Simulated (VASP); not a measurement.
# Lattice of P2W across functionals and dispersion corrections

Aim: relax P2W at several levels and hold each cell against experiment. The levels: PBEsol, LDA, PBE, r2SCAN and PBEsol + D3(BJ). The start is a cell from a database of measured crystal structures.

Method: PBEsol; plane waves and PAW (P, W), in the first sound run; inputs show where later runs differ, in VASP 6.6.1.

### Step 1. The starting structure

Before any relaxation, the start is as follows. The structure is orthorhombic, space group Cmc2_1 (No. 36). Conventional cell: a = 3.165 Å, b = 11.160 Å, c = 4.973 Å, α = 90.00°, β = 90.00°, γ = 90.00°. P has 1 P at 2.15 Å and 4 W at 2.48 to 2.49 Å nearest. Nearest to P lie 1 P at 2.15 Å and 3 W at 2.49 Å. W has 7 P at 2.48 to 2.49 Å nearest. Farther neighbours are not listed.

Coordinates:

```cif
data_structure
_symmetry_space_group_name_H-M 'Cmc2_1'
_symmetry_Int_Tables_number 36
_cell_length_a 3.1649
_cell_length_b 11.1599
_cell_length_c 4.9732
_cell_angle_alpha 90.000
_cell_angle_beta 90.000
_cell_angle_gamma 90.000
_cell_volume 175.65
loop_
_atom_site_label
_atom_site_type_symbol
_atom_site_symmetry_multiplicity
_atom_site_Wyckoff_symbol
_atom_site_fract_x
_atom_site_fract_y
_atom_site_fract_z
_atom_site_occupancy
P1 P 4 a 0.50000 0.92990 0.38330 1
P2 P 4 a 0.50000 0.79800 0.69970 1
W1 W 4 a 0.50000 0.59314 0.50000 1
```

### Step 2. Relaxation with PBEsol

Properties are meant for the cell that this level of theory prefers, so cell and atoms are relaxed first (ISIF = 3) until forces and stress are small; EDIFFG sets the threshold. PBEsol restores the gradient expansion of exchange and is tuned for the cells of solids.

The input, INCAR:

```
SYSTEM = P2W
PREC = Accurate
ENCUT = 520
EDIFF = 1E-06
NELM = 100
ISMEAR = -1
SIGMA = 0.05
LREAL = .FALSE.
ALGO = Normal
GGA = PS
NBANDS = 22
LASPH = .TRUE.
LORBIT = 11
LWAVE = .FALSE.
LCHARG = .FALSE.
KPAR = 2
IBRION = 2
NSW = 60
ISIF = 3
EDIFFG = -0.01
```

The input, POSCAR:

```
P2W
1.0
    3.1649000000      0.0000000000      0.0000000000
    0.0000000000      0.0000000000      4.9732000000
    1.5824500000     -5.5799500000      0.0000000000
P W
4 2
Direct
    0.4299000000      0.1167000000      0.1402000000
    0.5701000000      0.6167000000      0.8598000000
    0.2980000000      0.8003000000      0.4040000000
    0.7020000000      0.3003000000      0.5960000000
    0.0931400000      0.0000000000      0.8137200000
    0.9068600000      0.5000000000      0.1862800000
```

The input, KPOINTS:

```
Automatic mesh
0
Gamma
7 5 7
0 0 0
```

Potentials, in the order of the species: P and W (PBE family, release 64).

The run is started by

```
> mpirun -np 2 vasp_std
```

What it wrote:

```text
[banner, memory and clock lines left out]
running    2 mpi-ranks, on    1 nodes
 distrk:  each k-point on    1 cores,    2 groups
 distr:  one band on    1 cores,    1 groups

 POSCAR found type information on POSCAR P W
 POSCAR found :  2 types and       6 ions
|                                                                             |
|               ----> ADVICE to this user running VASP <----                  |
|                                                                             |
|     You enforced a specific xc type in the INCAR file but a different       |
|     [... a line on the potential file left out ...]
|     I HOPE YOU KNOW WHAT YOU ARE DOING!                                     |
|                                                                             |

 LDA part: xc-table for (Slater+PW92), standard interpolation
 POSCAR, INCAR and KPOINTS ok, starting setup
 FFT: planning ... GRIDC
 FFT: planning ... GRID_SOFT
 FFT: planning ... GRID
 WAVECAR not read
 entering main loop
       N       E                     dE             d eps       ncg     rms          rms(c)
DAV:   1     0.113882052352E+03    0.11388E+03   -0.13949E+04  2112   0.129E+03
DAV:   2    -0.451117241654E+02   -0.15899E+03   -0.14952E+03  2656   0.267E+02
DAV:   3    -0.553335517015E+02   -0.10222E+02   -0.98172E+01  2912   0.591E+01
DAV:   4    -0.555896477520E+02   -0.25610E+00   -0.25431E+00  2854   0.100E+01
DAV:   5    -0.555950512075E+02   -0.54035E-02   -0.53975E-02  2880   0.132E+00    0.369E+01
DAV:   6    -0.539884051296E+02    0.16066E+01   -0.73660E+00  3276   0.135E+01    0.152E+01
DAV:   7    -0.537466784326E+02    0.24173E+00   -0.13706E+00  2808   0.701E+00    0.924E+00
DAV:   8    -0.536637899322E+02    0.82889E-01   -0.24290E-01  3000   0.318E+00    0.666E-01
DAV:   9    -0.536631852533E+02    0.60468E-03   -0.17543E-02  2776   0.764E-01    0.497E-01
DAV:  10    -0.536630085819E+02    0.17667E-03   -0.15046E-03  2700   0.233E-01    0.243E-01
DAV:  11    -0.536629627346E+02    0.45847E-04   -0.35338E-04  2826   0.107E-01    0.705E-02
DAV:  12    -0.536629675965E+02   -0.48619E-05   -0.62273E-05  2718   0.526E-02    0.175E-02
DAV:  13    -0.536629659690E+02    0.16275E-05   -0.45810E-06  2630   0.126E-02    0.957E-03
DAV:  14    -0.536629652015E+02    0.76748E-06   -0.15106E-06  1996   0.769E-03
   1 F= -.53662965E+02 E0= -.53657525E+02  d E =-.536630E+02
 curvature:   0.00 expect dE= 0.000E+00 dE for cont linesearch  0.000E+00
 trial: gam= 0.00000 g(F)=  0.528E-02 g(S)=  0.394E-01 ort = 0.000E+00 (trialstep = 0.100E+01)
 search vector abs. value=  0.447E-01
 bond charge predicted
       N       E                     dE             d eps       ncg     rms          rms(c)
DAV:   1    -0.536802883304E+02   -0.17322E-01   -0.16029E+00  2208   0.738E+00    0.283E+00
DAV:   2    -0.536577673019E+02    0.22521E-01   -0.53133E-02  2652   0.142E+00    0.193E+00
DAV:   3    -0.536469118291E+02    0.10855E-01   -0.31641E-02  2448   0.943E-01    0.420E-01
DAV:   4    -0.536466829295E+02    0.22890E-03   -0.14813E-03  2604   0.221E-01    0.156E-01
DAV:   5    -0.536466893279E+02   -0.63984E-05   -0.69508E-05  3052   0.464E-02    0.722E-02
DAV:   6    -0.536466944350E+02   -0.51071E-05   -0.93051E-06  2598   0.166E-02    0.862E-03
DAV:   7    -0.536466941912E+02    0.24381E-06   -0.71439E-07  1854   0.601E-03
   2 F= -.53646694E+02 E0= -.53641361E+02  d E =0.162710E-01
[...]
3 F= -.53671361E+02 E0= -.53665964E+02  d E =-.839581E-02
[...]
4 F= -.53672409E+02 E0= -.53666940E+02  d E =-.104750E-02
[...]
5 F= -.53672420E+02 E0= -.53666959E+02  d E =-.105932E-02
[...]
6 F= -.53672752E+02 E0= -.53667238E+02  d E =-.331460E-03
[...]
7 F= -.53672779E+02 E0= -.53667245E+02  d E =-.358618E-03
 curvature:  -0.73 expect dE=-0.731E-04 dE for cont linesearch -0.705E-07
 trial: gam= 0.14596 g(F)=  0.573E-04 g(S)=  0.423E-04 ort = 0.854E-05 (trialstep = 0.922E+00)
 search vector abs. value=  0.118E-03
 bond charge predicted
       N       E                     dE             d eps       ncg     rms          rms(c)
DAV:   1    -0.536728458832E+02   -0.65947E-04   -0.70592E-03  2112   0.440E-01    0.328E-02
DAV:   2    -0.536728322623E+02    0.13621E-04   -0.15687E-04  2906   0.790E-02    0.167E-02
DAV:   3    -0.536728268622E+02    0.54002E-05   -0.18406E-05  2726   0.245E-02    0.786E-03
DAV:   4    -0.536728258826E+02    0.97961E-06   -0.19258E-06  1900   0.884E-03
   8 F= -.53672826E+02 E0= -.53667262E+02  d E =-.469369E-04
 trial-energy change:   -0.000047  1 .order   -0.000049   -0.000093   -0.000005
 step:   0.9693(harm=  0.9693)  dis= 0.00095  next Energy=   -53.672828 (dE=-0.489E-04)
 reached required accuracy - stopping structural energy minimisation
```

Wall time 3 min (2 MPI ranks of AMD EPYC 7R43, shared host); peak memory 0.46 GiB; 5.8 min of CPU time.

The logs omit lines about the potential files and the build; timing stands in the text.

From OUTCAR (step 2):

```text
ion  position               nearest neighbor table
   1  0.430  0.117  0.140-   3 2.15   5 2.48   5 2.48   6 2.49   6 2.49   2 2.94   2 2.94
   2  0.570  0.617  0.860-   4 2.15   6 2.48   6 2.48   5 2.49   5 2.49   1 2.94   1 2.94
   3  0.298  0.800  0.404-   1 2.15   6 2.49   6 2.49   5 2.49
   4  0.702  0.300  0.596-   2 2.15   5 2.49   5 2.49   6 2.49
   5  0.093  0.000  0.814-   1 2.48   1 2.48   2 2.49   2 2.49   4 2.49   4 2.49   3 2.49   6 3.24
                             6 3.24
   6  0.907  0.500  0.186-   2 2.48   2 2.48   1 2.49   1 2.49   3 2.49   3 2.49   4 2.49   5 3.24
                             5 3.24

  LATTYP: Found a base centered orthorhombic cell.
 ALAT       =     3.1649000000
 B/A-ratio  =     3.5261461658
 C/A-ratio  =     1.5713608645

 Subroutine GETGRP returns: Found  4 space group operations
 (whereof  2 operations were pure point group operations)

The static configuration has the point symmetry C_1h.
 The point group associated with its full space group is C_2v.

 Found     48 irreducible k-points:

   k-points           NKPTS =     48   k-points in BZ     NKDIM =     48   number of bands    NBANDS=     22

   dimension x,y,z NGX =    24 NGY =   40 NGZ =   48
   dimension x,y,z NGXF=    48 NGYF=   80 NGZF=   96

   ENCUT  =  520.0 eV  38.22 Ry    6.18 a.u.   5.88  9.25 10.78*2*pi/ulx,y,z

   NELECT =      32.0000    total number of electrons

 k-points in reciprocal lattice and weights: Automatic mesh
   0.00000000  0.00000000  0.00000000       0.004
   0.14285714  0.00000000  0.00000000       0.016
   0.28571429  0.00000000 -0.00000000       0.016
   0.42857143  0.00000000  0.00000000       0.016
   0.00000000  0.20000000  0.00000000       0.008
   0.14285714  0.20000000  0.00000000       0.033
   0.28571429  0.20000000 -0.00000000       0.033
   0.42857143  0.20000000  0.00000000       0.033
   0.00000000  0.40000000  0.00000000       0.008
[...]
0.00000000  0.40000000  0.42857143       0.016
  -0.14285714  0.40000000  0.42857143       0.016

 average (electrostatic) potential at core
       1 -79.9553       2 -79.9553       3 -79.6697       4 -79.6697       5 -36.0410
       6 -36.0410

 E-fermi :   9.2721

 k-point     1 :       0.0000    0.0000    0.0000
  band No.  band energies     occupation
    ...
     12       6.7457      2.00000
     13       7.1297      2.00000
     14       7.7344      2.00000
     15       8.0212      2.00000
     16       8.3862      2.00000
     17       9.5824      0.00403
     18      10.6351      0.00000
     19      10.6434      0.00000
     20      11.3053      0.00000
     21      12.1541      0.00000
    ...

 k-point     2 :       0.1429    0.0000    0.0000
  band No.  band energies     occupation
    ...
     12       6.5982      2.00000
     13       6.8891      2.00000
     14       7.5110      2.00000
     15       8.2938      2.00000
     16       8.8290      1.99972
     17      10.1018      0.00000
     18      10.2657      0.00000
     19      11.2673      0.00000
     20      11.4314      0.00000
     21      12.1316      0.00000
    ...

 k-point     3 :       0.2857    0.0000   -0.0000
  band No.  band energies     occupation
    ...
     12       6.1601      2.00000
     13       6.2625      2.00000
     14       6.9534      2.00000
     15       8.0555      2.00000
     16       9.2684      1.03748
     17      10.2918      0.00000
     18      10.7267      0.00000
     19      11.2218      0.00000
     20      12.1776      0.00000
     21      12.3746      0.00000
    ...

  Total        0.0124544     -0.0007402      0.0125050      0.0000000      0.0000000      0.0000000
  in kB        0.2299405     -0.0136663      0.2308743      0.0000000      0.0000000      0.0000000
  external PRESSURE =       0.1490495 kB  Pullay stress =       0.0000000 kB

  energy-cutoff  :      520.00
  volume of cell :       86.78
      direct lattice vectors                 reciprocal lattice vectors
     3.148963672  0.000000000  0.000000000     0.317564794  0.089852827  0.000000000
     0.000000000  0.000000000  4.952357006     0.000000000  0.000000000  0.201924053
     1.574481836 -5.564655184  0.000000000     0.000000000 -0.179705654  0.000000000

 POSITION                                       TOTAL-FORCE (eV/Angst)
 -----------------------------------------------------------------------------------
      1.57448     -0.78069      0.57962         0.000000     -0.001614      0.001520
      3.14896     -4.78397      3.05580        -0.000000      0.001614      0.001520
      1.57448     -2.25982      3.95952        -0.000000     -0.001056     -0.002698
      3.14896     -3.30483      1.48334         0.000000      0.001056     -0.002698
      1.57448     -4.52857      0.00217         0.000000     -0.004728      0.001178
      3.14896     -1.03609      2.47835        -0.000000      0.004728      0.001178
 -----------------------------------------------------------------------------------
    total drift:                               -0.000000      0.000000      0.000947

  FREE ENERGIE OF THE ION-ELECTRON SYSTEM (eV)
  ---------------------------------------------------
  free  energy   TOTEN  =       -53.6728258826 eV

  energy  without entropy=      -53.6616983074  energy(sigma->0) =      -53.66726209

 reached required accuracy - stopping structural energy minimisation

 total charge
# of ion       s       p       d       tot
------------------------------------------
    1        1.022   1.466   0.000   2.488
    2        1.022   1.466   0.000   2.488
    3        1.029   1.455   0.000   2.484
    4        1.029   1.455   0.000   2.484
    5        0.562   0.685   4.463   5.710
    6        0.562   0.685   4.463   5.710
--------------------------------------------------
tot          5.226   7.213   8.926  21.364

[... 3 further parts left out ...]
```

CONTCAR:

```
P2W
   1.00000000000000
     3.1489636721709582    0.0000000000000000    0.0000000000000000
     0.0000000000000000    0.0000000000000000    4.9523570058150916
     1.5744818360854791   -5.5646551837602480    0.0000000000000000
  P               W
     4     2
Direct
     0.4298527838578608    0.1170402042004675    0.1402944322842857
     0.5701472161421394    0.6170402042004677    0.8597055677157144
     0.2969486452347924    0.7995218438659429    0.4061027095304223
     0.7030513547652077    0.2995218438659429    0.5938972904695777
     0.0930955277746910    0.0004379519335912    0.8138089444506179
     0.9069044722253091    0.5004379519335910    0.1861910555493820
```

The k-mesh is coarse for a metal. The PAW data sets were made with PBE, which is usual practice but a small mismatch for other functionals. The data set W keeps the semicore shell frozen, which is cheaper and a little less accurate. The run keeps the 4 symmetry operations of its start, so it cannot find a distortion of lower symmetry.

The steps of the relaxation:

```csv
step,energy less that of the first step (eV),largest force (eV/Å),pressure (GPa),volume (Å³)
1,0.0000,0.1690,-2.32,87.83
2,0.0163,0.2230,4.71,85.16
3,-0.0084,0.1477,0.17,86.83
4,-0.0094,0.0676,-0.08,86.87
5,-0.0095,0.0584,-0.06,86.86
6,-0.0098,0.0212,-0.02,86.81
7,-0.0098,0.0227,-0.01,86.80
8,-0.0099,0.0049,0.01,86.78
```

```csv
"conventional cell, symmetrised",before,after,change
a (Å),3.165,3.149,-0.5 %
b (Å),11.160,11.129,-0.3 %
c (Å),4.973,4.952,-0.4 %
volume (Å³/atom),14.64,14.46,-1.2 %
```

The atoms that moved most (Å, as changes of fractional coordinates times the final cell):

```csv
atom,dx,dy,dz,length
P4,0.000,0.012,-0.004,0.012
P3,0.000,-0.012,-0.004,0.012
```

Final coordinates:

```xyz
6
Lattice="3.1490 0.0000 0.0000 0.0000 0.0000 4.9524 1.5745 -5.5647 0.0000" Properties=species:S:1:pos:R:3 pbc="T T T"
P     1.5745   -0.7807    0.5796
P     3.1490   -4.7840    3.0558
P     1.5745   -2.2598    3.9595
P     3.1490   -3.3048    1.4833
W     1.5745   -4.5286    0.0022
W     3.1490   -1.0361    2.4783
```

This step gave:

```
electrons                       : 32
bands                           : 22
irreducible k-points            : 48
symmetry operations             : 4
free energy (TOTEN)             : -53.6728 eV
energy at zero smearing         : -53.6673 eV
Fermi energy                    : 9.272 eV
pressure                        : 0.01490 GPa
metallic                        : yes
SCF cycles over all ionic steps : 49
```

It ends with a largest force of 0.005 eV/Å and a pressure of 0.01 GPa. The volume lies -1.2 % from that of the database's start, which holds the thermal and zero-point expansion of its experiment. The conventional cell has a = 3.149, b = 11.129 and c = 4.952 Å.

(Part 1 of 3 ends here.)

[Lines on the potential files, build, host, timing and source positions are cut from VASP's logs without a mark.]

[Logs are printed without paths, hosts, clocks, repeated set-up lines and the standing remarks that a program may print on its own settings, such as how far it seeks lower states.]

[Hosts, paths, dates, database ids (printed as entryN), source tags and the programs' standing remarks are cut or masked in the printed files.]

[A measured line is paired with the nearest computed mode of its activity, which favours agreement.]

[In band tables of VASP the shares of atoms and orbitals are scaled to a sum of 1 inside the atoms' spheres.]
